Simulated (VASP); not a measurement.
# MgAu (Pm-3m) in VASP: vibrations by perturbation theory with PBEsol

Aim: the vibrations by perturbation theory of MgAu with PBEsol.

Everything below comes from runs of VASP 6.6.1. Logs are shortened: lines on timing, memory, paths and dates and some standing lists are left out, and cuts for length are marked.

## 1. The cell of the first run

The structure is cubic, space group Pm-3m (No. 221). Conventional cell: a = 3.257 Å, b = 3.257 Å, c = 3.257 Å, α = 90.00°, β = 90.00°, γ = 90.00°. Mg (site symmetry m-3m) has 8 Au at 2.82 Å and 6 Mg at 3.26 Å within 3.7 Å. Within 3.7 Å of Au (site symmetry m-3m) lie 8 Mg at 2.82 Å and 6 Au at 3.26 Å.

## 2. Vibrations by perturbation theory, PBEsol

File INCAR:

```
SYSTEM = MgAu
PREC     = Accurate       ! precision mode
ENCUT    = 520            ! plane-wave cutoff, eV
EDIFF    = 1E-8           ! SCF threshold, eV
ISMEAR   = 1              ! smearing method
SIGMA    = 0.2            ! smearing width, eV
LREAL    = .False.        ! projectors in reciprocal space
LASPH    = .True.         ! aspherical terms in the spheres
NELM     = 80             ! most SCF steps
ALGO     = Fast           ! electronic algorithm
ISIF     = 2              ! what is computed and relaxed
LWAVE    = .False.        ! write WAVECAR
LCHARG   = .True.         ! write CHGCAR
GGA      = PS             ! functional
IBRION   = 8              ! ionic algorithm
NSW      = 1              ! ionic steps
```

File KPOINTS:

```
Automatic mesh
0
Gamma
  10 10 10
  0 0 0
```

File POSCAR:

```
MgAu
1.0
    3.2574063837      0.0000000000      0.0000000000
    0.0000000000      3.2574063837      0.0000000000
    0.0000000000      0.0000000000      3.2574063837
Mg Au
1 1
Direct
    0.5000000000      0.5000000000      0.5000000000
    0.0000000000      0.0000000000      0.0000000000
```

Potentials or basis: VASP PAW PBE potentials, release 64 (Mg, Au).

Launch:

```console
$ cat potpaw_PBE.64/Mg/POTCAR potpaw_PBE.64/Au/POTCAR > POTCAR
$ mpirun -np 1 vasp_std > vasp.out
```

OUTCAR:

```text
SYSTEM = MgAu
   PREC = Accurate
   ENCUT = 520
   EDIFF = 1E-8
   ISMEAR = 1
   LREAL = .False.
   LASPH = .True.
   NELM = 80
   ISIF = 2
   GGA = PS
   IBRION = 8
   NSW = 1

 ion  position               nearest neighbor table
   1  0.500  0.500  0.500-   2 2.82   2 2.82   2 2.82   2 2.82   2 2.82   2 2.82   2 2.82   2 2.82

   2  0.000  0.000  0.000-   1 2.82   1 2.82   1 2.82   1 2.82   1 2.82   1 2.82   1 2.82   1 2.82

  LATTYP: Found a simple cubic cell.
 ALAT       =     3.2574063837

  Lattice vectors:

 A1 = (   3.2574063837,   0.0000000000,   0.0000000000)
 A2 = (   0.0000000000,   3.2574063837,   0.0000000000)
 A3 = (   0.0000000000,   0.0000000000,   3.2574063837)

Analysis of symmetry for initial positions (statically):
=====================================================================
 Subroutine PRICEL returns:
 Original cell was already a primitive cell.

 Routine SETGRP: Setting up the symmetry group for a
 simple cubic supercell.

 Subroutine GETGRP returns: Found 48 space group operations
 (whereof 48 operations were pure point group operations)
 out of a pool of 48 trial point group operations.

The static configuration has the point symmetry O_h .

Analysis of symmetry for dynamics (positions and initial velocities):
=====================================================================
 Subroutine PRICEL returns:
 Original cell was already a primitive cell.

 Routine SETGRP: Setting up the symmetry group for a
 simple cubic supercell.

 Subroutine GETGRP returns: Found 48 space group operations
 (whereof 48 operations were pure point group operations)
 out of a pool of 48 trial point group operations.

The dynamic configuration has the point symmetry O_h .

 Subroutine INISYM returns: Found 48 space group operations
 (whereof 48 operations are pure point group operations),
 and found     1 'primitive' translations

----------------------------------------------------------------------------------------

                                     Primitive cell

  volume of cell :      34.5634

  direct lattice vectors                    reciprocal lattice vectors
     3.257406384  0.000000000  0.000000000     0.306992706  0.000000000  0.000000000
     0.000000000  3.257406384  0.000000000     0.000000000  0.306992706  0.000000000
     0.000000000  0.000000000  3.257406384     0.000000000  0.000000000  0.306992706

  length of vectors
     3.257406384  3.257406384  3.257406384     0.306992706  0.306992706  0.306992706

  position of ions in fractional coordinates (direct lattice)
     0.500000000  0.500000000  0.500000000
     0.000000000  0.000000000  0.000000000

  ion indices of the primitive-cell ions
   primitive index   ion index
                 1           1
                 2           2

----------------------------------------------------------------------------------------

 KPOINTS: Automatic mesh

Automatic generation of k-mesh.
 Grid dimensions read from file:
 generate k-points for:   10   10   10

 Generating k-lattice:

  Cartesian coordinates                     Fractional coordinates (reciprocal lattice)
     0.030699271  0.000000000  0.000000000     0.100000000  0.000000000  0.000000000
     0.000000000  0.030699271  0.000000000     0.000000000  0.100000000  0.000000000
     0.000000000  0.000000000  0.030699271     0.000000000  0.000000000  0.100000000

  Length of vectors
     0.030699271  0.030699271  0.030699271

  Shift w.r.t. Gamma in fractional coordinates (k-lattice)
     0.000000000  0.000000000  0.000000000

 Subroutine IBZKPT returns following result:
 ===========================================

 Found     56 irreducible k-points:

 Following reciprocal coordinates:
            Coordinates               Weight
  0.000000  0.000000  0.000000      1.000000
[... 41 lines left out ...]
   NELM   =     80;   NELMIN=  2; NELMDL= -5     # of ELM steps
   EDIFF  = 0.1E-07   stopping-criterion for ELM
   LREAL  =      F    real-space projection
   EDIFFG = 0.1E-06   stopping-criterion for IOM
   NSW    =      1    number of steps for IOM
   IBRION =      8    ionic relax: 0-MD 1-quasi-New 2-CG
   NFREE  =      0    steps in history (QN), initial steepest desc. (CG)
   ISIF   =      2    stress and relaxation
   ISYM   =      2    0-nonsym 1-usesym 2-fastsym
   POTIM  = 0.5000    time-step for ionic-motion
   TEBEG  =    0.0;   TEEND  =   0.0 temperature during run
   PSTRESS=    0.0 pullay stress
   NELECT =      13.0000    total number of electrons
   NUPDOWN=      -1.0000    fix difference up-down
   EMIN   =  10.00;   EMAX   =-10.00  energy-range for DOS
   EFERMI =   0.00;   METHOD = LEGACY
   ISMEAR =     1;   SIGMA  =   0.20  broadening in eV -4-tet -1-fermi 0-gaus
   EFERMI_NEDOS =   21; number of points for ismear=-14 and -15
   IALGO  =     68    algorithm
   IMIX   =      4    mixing-type and parameters
     AMIX     =   0.40;   BMIX     =  1.00
     AMIX_MAG =   1.60;   BMIX_MAG =  1.00
  volume/ion in A,a.u.               =      17.28       116.62
  Fermi-wavevector in a.u.,A,eV,Ry     =   1.181727  2.233141 19.000262  1.396480
  Thomas-Fermi vector in A             =   2.317995
   LORBIT       =      0    0 simple, 1 ext, 2 COOP (PROOUT), +10 PAW based schemes
   GGA     = PS    functional components
   LHFCALC =     F    Hartree Fock is set to
   AEXX    =    0.0000 exact exchange contribution
   IVDW    =     0    specifies the selected vdW correction
   LEPSILON=     F    determine dielectric tensor
   LRPA    =     F    only Hartree local field effects (RPA)
 non-spin polarized calculation
 RMM-DIIS sequential band-by-band and
 Methfessel and Paxton  Order N= 1 SIGMA  =   0.20
  energy-cutoff  :      520.00
  volume of cell :       34.56
 maximum number of plane-waves:       952
   NGX = 13   NGY = 13   NGZ = 13

--------------------------------------- Ionic step        1  -------------------------------------------

 number of electron      12.9999996 magnetization

 Free energy of the ion-electron system (eV)
  ---------------------------------------------------
  ext. energy  EPLUGINS =         0.00000000
  ---------------------------------------------------
  free energy    TOTEN  =        -6.86824684 eV

  energy without entropy =       -6.86812002  energy(sigma->0) =       -6.86820457

 E-fermi :   6.7822     XC(G=0): -11.1290

 val. band max:        6.7686535536   @ k =   0.5000   0.5000   0.3000
 cond. band min:       6.8033007522   @ k =   0.3000   0.0000   0.0000
 fundamental gap:      0.0346471987
 Fermi energy:         6.7821641829

 k-point     1 :       0.0000    0.0000    0.0000
  band No.  band energies     occupation
      1      -2.4105      2.00000
      2       0.9418      2.00000
      3       0.9418      2.00000
      4       2.7214      2.00000
      5       2.7214      2.00000
      6       2.7214      2.00000
      7      12.1725      0.00000
      8      12.1725      0.00000
      9      12.1725      0.00000
     10      15.6853      0.00000
[... 287 lines left out ...]
 k-point    24 :       0.3000    0.1000    0.1000
  band No.  band energies     occupation
      1      -0.8098      2.00000
      2       1.2534      2.00000
      3       1.5711      2.00000
      4       2.1456      2.00000
      5       2.2706      2.00000
      6       2.6298      2.00000
      7       7.1518     -0.02528
      8      12.5659      0.00000
      9      12.5675      0.00000
     10      15.7976      0.00000

 [... further k-points ...]

------------------------ aborting loop because EDIFF is reached ----------------------------------------

  FORCE on cell =-STRESS in cart. coord.  units (eV):
  Direction    XX          YY          ZZ          XY          YZ          ZX
  --------------------------------------------------------------------------------------
  -------------------------------------------------------------------------------------
  Total       -0.0599924     -0.0599924     -0.0599924     -0.0000000     -0.0000000      0.0000000
  in kB       -2.7809359     -2.7809359     -2.7809359     -0.0000000     -0.0000000      0.0000000
  external PRESSURE =      -2.7809359 kB  Pullay stress =       0.0000000 kB

 VOLUME and BASIS-vectors are now :
 -----------------------------------------------------------------------------
  energy-cutoff  :      520.00
  volume of cell :       34.56
      direct lattice vectors                 reciprocal lattice vectors
     3.257406384  0.000000000  0.000000000     0.306992706  0.000000000  0.000000000
     0.000000000  3.257406384  0.000000000     0.000000000  0.306992706  0.000000000
     0.000000000  0.000000000  3.257406384     0.000000000  0.000000000  0.306992706

 POSITION                                       TOTAL-FORCE (eV/Angst)
 -----------------------------------------------------------------------------------
      1.62870      1.62870      1.62870         0.000000      0.000000      0.000000
      0.00000      0.00000      0.00000         0.000000      0.000000      0.000000
 -----------------------------------------------------------------------------------
    total drift:                                0.000000      0.000000      0.000000

  FREE ENERGIE OF THE ION-ELECTRON SYSTEM (eV)
  ---------------------------------------------------
  free  energy   TOTEN  =        -6.8682468378 eV

  energy  without entropy=       -6.8681200240  energy(sigma->0) =       -6.86820457

[... ionic steps 2 to 3 ...]

--------------------------------------- Ionic step        4  -------------------------------------------

------------------------ aborting loop because EDIFF is reached ----------------------------------------

[... ionic steps 5 to 6 ...]

--------------------------------------- Ionic step        7  -------------------------------------------

 Free energy of the ion-electron system (eV)
  ---------------------------------------------------
  ---------------------------------------------------
  free energy    TOTEN  =        -0.28434741 eV

  energy without entropy =       -0.28434741

------------------------ aborting loop because EDIFF is reached ----------------------------------------

 INTERNAL STRAIN TENSOR  FOR ION    2  DIRECTION 1   (eV/Angst):
 -----------------------------------------------------------------------------
     0.00868  0.00000 -0.00000
     0.00000  0.00564  0.00000
    -0.00000  0.00000  0.00564

 INTERNAL STRAIN TENSOR FOR ION    2 for displacements in x,y,z  (eV/Angst):
          X           Y           Z          XY          YZ          ZX
  --------------------------------------------------------------------------------
  x     0.00000     0.00000     0.00000     0.00000     0.00000     0.00000
  y     0.00000     0.00000     0.00000     0.00000     0.00000     0.00000
  z     0.00000     0.00000     0.00000     0.00000     0.00000     0.00000

 SECOND DERIVATIVES (NOT SYMMETRIZED)
 ------------------------------------
               1X          1Y          1Z          2X          2Y          2Z
  1X    -3.355052    0.000000    0.000000    3.355052   -0.000000   -0.000000
  1Y    -0.000000   -3.355052    0.000000    0.000000    3.355052   -0.000000
  1Z     0.000000    0.000000   -3.355052   -0.000000   -0.000000    3.355052
  2X     3.347658    0.000000   -0.000000   -3.347658   -0.000000    0.000000
  2Y     0.000000    3.347658   -0.000000   -0.000000   -3.347658    0.000000
  2Z     0.000000    0.000000    3.347658   -0.000000   -0.000000   -3.347658

 Eigenvectors and eigenvalues of the dynamical matrix
 ----------------------------------------------------

   1 f  =    6.155546 THz    38.676437 2PiTHz  205.326919 cm-1    25.457282 meV
             X         Y         Z           dx          dy          dz
      1.628703  1.628703  1.628703     0.943596    0.000000   -0.000000
      0.000000  0.000000  0.000000    -0.331100   -0.000000    0.000000
[... 21 lines left out ...]
   6 f/i=    0.002121 THz     0.013329 2PiTHz    0.070764 cm-1     0.008774 meV
             X         Y         Z           dx          dy          dz
      1.628703  1.628703  1.628703     0.304049    0.108053   -0.074203
      0.000000  0.000000  0.000000     0.866503    0.307939   -0.211469

--------------------------------------------------------------------------------------------------------

 ELASTIC MODULI CONTR FROM IONIC RELAXATION (kBar)
 Direction    XX          YY          ZZ          XY          YZ          ZX
 --------------------------------------------------------------------------------
 XX           0.0000      0.0000      0.0000      0.0000      0.0000      0.0000
 YY           0.0000      0.0000      0.0000      0.0000      0.0000      0.0000
 ZZ           0.0000      0.0000      0.0000      0.0000      0.0000      0.0000
 XY           0.0000      0.0000      0.0000      0.0000      0.0000      0.0000
 YZ           0.0000      0.0000      0.0000      0.0000      0.0000      0.0000
 ZX           0.0000      0.0000      0.0000      0.0000      0.0000      0.0000
 --------------------------------------------------------------------------------
```

It took 55 s on 1 thread of Intel Xeon (Emerald Rapids), shared host; peak memory 0.25 GiB.

What came out:

| Quantity | Value |
| --- | --- |
| Highest phonon frequency at Γ | 205 cm⁻¹ |

Phonon frequencies in cm⁻¹ (negative: imaginary):
| q point | frequencies |
| --- | --- |
| (0.000, 0.000, 0.000) | 0 0 0 205 205 205 |

Caveat: the PAW data sets were made with another functional, which shifts forces and pressure a little; spin-orbit coupling is left out, which moves the levels of the heavy elements.
